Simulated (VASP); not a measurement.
# LuAgO2 (R-3m) in VASP: notebook

LuAgO2 is run at these levels: PBEsol; tasks: single point.

Everything below comes from runs of VASP 6.6.1. Logs are shortened: lines on timing, memory, paths and dates and some standing lists are left out, and cuts for length are marked.

## (1) The cell of the first run

The structure is trigonal, space group R-3m (No. 166). The conventional cell has a = 3.368 Å, b = 3.368 Å, c = 18.446 Å, α = 90.00°, β = 90.00°, γ = 120.00°. Within 2.9 Å of Lu (site symmetry -3m) lie 6 O at 2.21 Å. Within 2.7 Å of Ag (site symmetry -3m) lie 2 O at 2.03 Å. O (site symmetry 3m) has 1 Ag at 2.03 Å and 3 Lu at 2.21 Å within 2.7 Å.

## (2) Single point, PBEsol

INCAR reads:

```
  ALGO = Normal
  EDIFF = 1E-7
  ENCUT = 520
  GGA = PS
  ISIF = 2
  ISMEAR = 0
  LASPH = True
  LCHARG = False
  LREAL = False
  LWAVE = False
  NBANDS = 32
  NELM = 100
  PREC = Accurate
  SIGMA = 0.01
```

KPOINTS reads:

```
k-points
0
Gamma
  8 8 8
```

POSCAR reads:

```
LuAgO2
1.0
    1.6839659582      0.9722381993      6.1487299067
   -1.6839659582      0.9722381993      6.1487299067
    0.0000000000     -1.9444763985      6.1487299067
Lu Ag O
1 1 2
Direct
    0.5000000000      0.5000000000      0.5000000000
    0.0000000000      0.0000000000      0.0000000000
    0.8897307015      0.8897307015      0.8897307015
    0.1102692985      0.1102692985      0.1102692985
```

Potentials or basis: VASP PAW PBE potentials, release 64 (Lu, Ag, O).

On the command line:

```sh
> cat potpaw_PBE.64/Lu/POTCAR potpaw_PBE.64/Ag/POTCAR potpaw_PBE.64/O/POTCAR > POTCAR
> mpirun -np 1 vasp_std > vasp.out
```

OUTCAR:

```text
EDIFF = 1E-7
   ENCUT = 520
   GGA = PS
   ISIF = 2
   ISMEAR = 0
   LASPH = True
   LREAL = False
   NELM = 100
   PREC = Accurate

 ion  position               nearest neighbor table
   1  0.500  0.500  0.500-   4 2.21   3 2.21   4 2.21   4 2.21   3 2.21   3 2.21   2 3.64   2 3.64
                             2 3.64   2 3.64   2 3.64   2 3.64
   2  0.000  0.000  0.000-   3 2.03   4 2.03   1 3.64   1 3.64   1 3.64   1 3.64   1 3.64   1 3.64

   3  0.890  0.890  0.890-   2 2.03   1 2.21   1 2.21   1 2.21
   4  0.110  0.110  0.110-   2 2.03   1 2.21   1 2.21   1 2.21

  LATTYP: Found a trigonal (rhomboedric) cell.
 ALAT       =     6.4488656313
 COS(alpha) =     0.8636265099

  Lattice vectors:

 A1 = (   1.6839659582,   0.9722381993,   6.1487299067)
 A2 = (  -1.6839659582,   0.9722381993,   6.1487299067)
 A3 = (   0.0000000000,  -1.9444763985,   6.1487299067)

Analysis of symmetry for initial positions (statically):
=====================================================================
 Subroutine PRICEL returns:
 Original cell was already a primitive cell.

 Routine SETGRP: Setting up the symmetry group for a
 trigonal (rhombohedral) supercell.

 Subroutine GETGRP returns: Found 12 space group operations
 (whereof 12 operations were pure point group operations)
 out of a pool of 12 trial point group operations.

The static configuration has the point symmetry D_3d.

Analysis of symmetry for dynamics (positions and initial velocities):
=====================================================================
 Subroutine PRICEL returns:
 Original cell was already a primitive cell.

 Routine SETGRP: Setting up the symmetry group for a
 trigonal (rhombohedral) supercell.

 Subroutine GETGRP returns: Found 12 space group operations
 (whereof 12 operations were pure point group operations)
 out of a pool of 12 trial point group operations.

The dynamic configuration has the point symmetry D_3d.

 Subroutine INISYM returns: Found 12 space group operations
 (whereof 12 operations are pure point group operations),
 and found     1 'primitive' translations

----------------------------------------------------------------------------------------

                                     Primitive cell

  volume of cell :      60.4008

[... 89 lines left out ...]
   LASPH  =      T    aspherical Exc in radial PAW
   ENCUT  =  520.0 eV  38.22 Ry    6.18 a.u.  11.99 11.99 11.99*2*pi/ulx,y,z
   NELM   =    100;   NELMIN=  2; NELMDL= -5     # of ELM steps
   EDIFF  = 0.1E-06   stopping-criterion for ELM
   LREAL  =      F    real-space projection
   EDIFFG = 0.1E-05   stopping-criterion for IOM
   NSW    =      0    number of steps for IOM
   IBRION =     -1    ionic relax: 0-MD 1-quasi-New 2-CG
   NFREE  =      0    steps in history (QN), initial steepest desc. (CG)
   ISIF   =      2    stress and relaxation
   ISYM   =      2    0-nonsym 1-usesym 2-fastsym
   POTIM  = 0.5000    time-step for ionic-motion
   TEBEG  =    0.0;   TEEND  =   0.0 temperature during run
   PSTRESS=    0.0 pullay stress
   NELECT =      48.0000    total number of electrons
   NUPDOWN=      -1.0000    fix difference up-down
   EMIN   =  10.00;   EMAX   =-10.00  energy-range for DOS
   EFERMI =   0.00;   METHOD = LEGACY
   ISMEAR =     0;   SIGMA  =   0.01  broadening in eV -4-tet -1-fermi 0-gaus
   EFERMI_NEDOS =   21; number of points for ismear=-14 and -15
   IALGO  =     38    algorithm
   IMIX   =      4    mixing-type and parameters
     AMIX     =   0.40;   BMIX     =  1.00
     AMIX_MAG =   1.60;   BMIX_MAG =  1.00
  volume/ion in A,a.u.               =      15.10       101.90
  Fermi-wavevector in a.u.,A,eV,Ry     =   1.516379  2.865540 31.285298  2.299405
  Thomas-Fermi vector in A             =   2.625776
   LORBIT       =      0    0 simple, 1 ext, 2 COOP (PROOUT), +10 PAW based schemes
   GGA     = PS    functional components
   LHFCALC =     F    Hartree Fock is set to
   AEXX    =    0.0000 exact exchange contribution
   IVDW    =     0    specifies the selected vdW correction
   LEPSILON=     F    determine dielectric tensor
   LRPA    =     F    only Hartree local field effects (RPA)
 non-spin polarized calculation
 Gauss-broadening in eV      SIGMA  =   0.01
  energy-cutoff  :      520.00
  volume of cell :       60.40
 maximum number of plane-waves:      1643
   NGX = 23   NGY = 23   NGZ = 23

 number of electron      48.0000006 magnetization

 Free energy of the ion-electron system (eV)
  ---------------------------------------------------
  ext. energy  EPLUGINS =         0.00000000
  ---------------------------------------------------
  free energy    TOTEN  =       -27.74296281 eV

  energy without entropy =      -27.74296281  energy(sigma->0) =      -27.74296281

 E-fermi :   2.7149     XC(G=0): -11.2473

 val. band max:        2.6282399683   @ k =   0.5000   0.0000  -0.0000
 cond. band min:       4.8072078825   @ k =   0.0000   0.0000   0.0000
 fundamental gap:      2.1789679142
 Fermi energy:         2.7149009633

 k-point     1 :       0.0000    0.0000    0.0000
  band No.  band energies     occupation
      1     -51.0988      2.00000
      2     -22.2285      2.00000
      3     -21.6488      2.00000
      4     -21.6488      2.00000
      5     -15.1505      2.00000
      6     -13.6821      2.00000
[... 829 lines left out ...]
     31      13.2775      0.00000
     32      13.3960      0.00000

 [... further k-points ...]

------------------------ aborting loop because EDIFF is reached ----------------------------------------

  FORCE on cell =-STRESS in cart. coord.  units (eV):
  Direction    XX          YY          ZZ          XY          YZ          ZX
  --------------------------------------------------------------------------------------
  -------------------------------------------------------------------------------------
  Total        1.0130425      1.0130425      0.8546680      0.0000000      0.0000000     -0.0000000
  in kB       26.8717290     26.8717290     22.6707240      0.0000000      0.0000000     -0.0000000
  external PRESSURE =      25.4713940 kB  Pullay stress =       0.0000000 kB

 VOLUME and BASIS-vectors are now :
 -----------------------------------------------------------------------------
  energy-cutoff  :      520.00
  volume of cell :       60.40
      direct lattice vectors                 reciprocal lattice vectors
     1.683965958  0.972238199  6.148729907     0.296918116  0.171425754  0.054211738
    -1.683965958  0.972238199  6.148729907    -0.296918116  0.171425754  0.054211738
     0.000000000 -1.944476398  6.148729907     0.000000000 -0.342851509  0.054211738

 POSITION                                       TOTAL-FORCE (eV/Angst)
 -----------------------------------------------------------------------------------
      0.00000      0.00000      9.22309         0.000000      0.000000      0.000000
      0.00000      0.00000      0.00000         0.000000      0.000000      0.000000
      0.00000      0.00000     16.41214         0.000000      0.000000      0.091467
      0.00000      0.00000      2.03405         0.000000     -0.000000     -0.091467
 -----------------------------------------------------------------------------------
    total drift:                               -0.000000      0.000000     -0.000000

  FREE ENERGIE OF THE ION-ELECTRON SYSTEM (eV)
  ---------------------------------------------------
  free  energy   TOTEN  =       -27.7429628102 eV

  energy  without entropy=      -27.7429628102  energy(sigma->0) =      -27.74296281
```

It took 3.1 min on 1 thread of Intel Xeon 6975P-C (Granite Rapids), shared host; peak memory 0.41 GiB.

What came out:

```
Free energy            : -27.7430 eV
Pressure               : 2.5 GPa
Largest force          : 0.091 eV/Å
Band gap on the k mesh : 2.18 eV (least direct gap 2.93 eV)
```

Forces on the atoms (eV/Å):
```
Lu   0.000  0.000  0.000
Ag   0.000  0.000  0.000
O    0.000  0.000  0.091
O    0.000  0.000 -0.091
```

Levels at points of the mesh, in eV from the valence-band top:
```csv
k point,band 21,band 22,band 23,band 24,band 25,band 26,band 27,band 28
"(0.00, 0.00, 0.00)",-1.84,-1.35,-0.80,-0.80,2.18,6.05,6.05,6.35
"(0.50, 0.00, 0.00)",-2.05,-0.87,-0.64,0.00,2.93,4.89,6.00,7.59
"(0.50, 0.50, 0.00)",-1.49,-1.45,-1.33,-0.34,3.49,4.89,5.93,6.71
"(0.50, 0.50, 0.50)",-2.13,-1.84,-0.20,-0.20,3.83,3.93,5.98,5.98
```

Caveat: the PAW data sets were made with another functional, which shifts forces and pressure a little; spin-orbit coupling is left out, which moves the levels of the heavy elements. A k mesh can miss the band edges.

## (3) Single point, PBEsol

This run uses another cell than the first one, of 15.35 Å³/atom.

INCAR reads:

```
ALGO = Normal ; EDIFF = 1E-6
ENCUT = 520 ; GGA = PS
ISIF = 2 ; ISMEAR = -1
LASPH = True ; LCHARG = True
LELF = True ; LREAL = False
LVHAR = True ; LWAVE = False
NBANDS = 32 ; NELM = 60
PREC = Accurate ; SIGMA = 0.05
```

KPOINTS reads:

```
k-points
0
Gamma
  12 12 12
```

POSCAR reads:

```
LuAgO2
1.0
    1.6956736351      0.9789976297      6.1631520433
   -1.6956736351      0.9789976297      6.1631520433
    0.0000000000     -1.9579952594      6.1631520433
Lu Ag O
1 1 2
Direct
    0.5000000000      0.5000000000      0.5000000000
    0.0000000000      0.0000000000      0.0000000000
    0.8894957859      0.8894957859      0.8894957859
    0.1105042141      0.1105042141      0.1105042141
```

Potentials or basis: VASP PAW PBE potentials, release 64 (Lu, Ag, O).

On the command line:

```sh
> cat potpaw_PBE.64/Lu/POTCAR potpaw_PBE.64/Ag/POTCAR potpaw_PBE.64/O/POTCAR > POTCAR
> mpirun -np 1 vasp_std > vasp.out
```

Run time: 31 min. Hardware: 1 thread of Oxide Virtual Turin-like, shared host; peak memory 0.58 GiB.

Results (log left out):

```yaml
Free_energy: -27.7532 eV
Pressure: 0.6 GPa
Largest_force: 0.087 eV/Å
Band_gap_on_the_k_mesh: 2.15 eV (least direct gap 2.95 eV)
```

Forces on the atoms (eV/Å):
```
Lu   0.000  0.000  0.000
Ag   0.000  0.000  0.000
O    0.000  0.000  0.087
O    0.000  0.000 -0.087
```

Stress tensor (GPa, compression positive):
```
0.71 0.00 0.00
0.00 0.71 0.00
0.00 0.00 0.29
```

Levels at points of the mesh, in eV from the valence-band top:
| k point | band 22 | band 23 | band 24 | band 25 | band 26 | band 27 |
| --- | --- | --- | --- | --- | --- | --- |
| (0.00, 0.00, 0.00) | -1.35 | -0.80 | -0.80 | 2.15 | 6.04 | 6.04 |
| (0.50, 0.00, 0.00) | -0.85 | -0.63 | 0.00 | 2.97 | 4.91 | 5.92 |
| (0.50, 0.50, 0.00) | -1.44 | -1.33 | -0.32 | 3.51 | 4.92 | 5.86 |
| (0.50, 0.50, 0.50) | -1.87 | -0.19 | -0.19 | 3.79 | 3.90 | 5.98 |

Caveat: the PAW data sets were made with another functional, which shifts forces and pressure a little; spin-orbit coupling is left out, which moves the levels of the heavy elements.
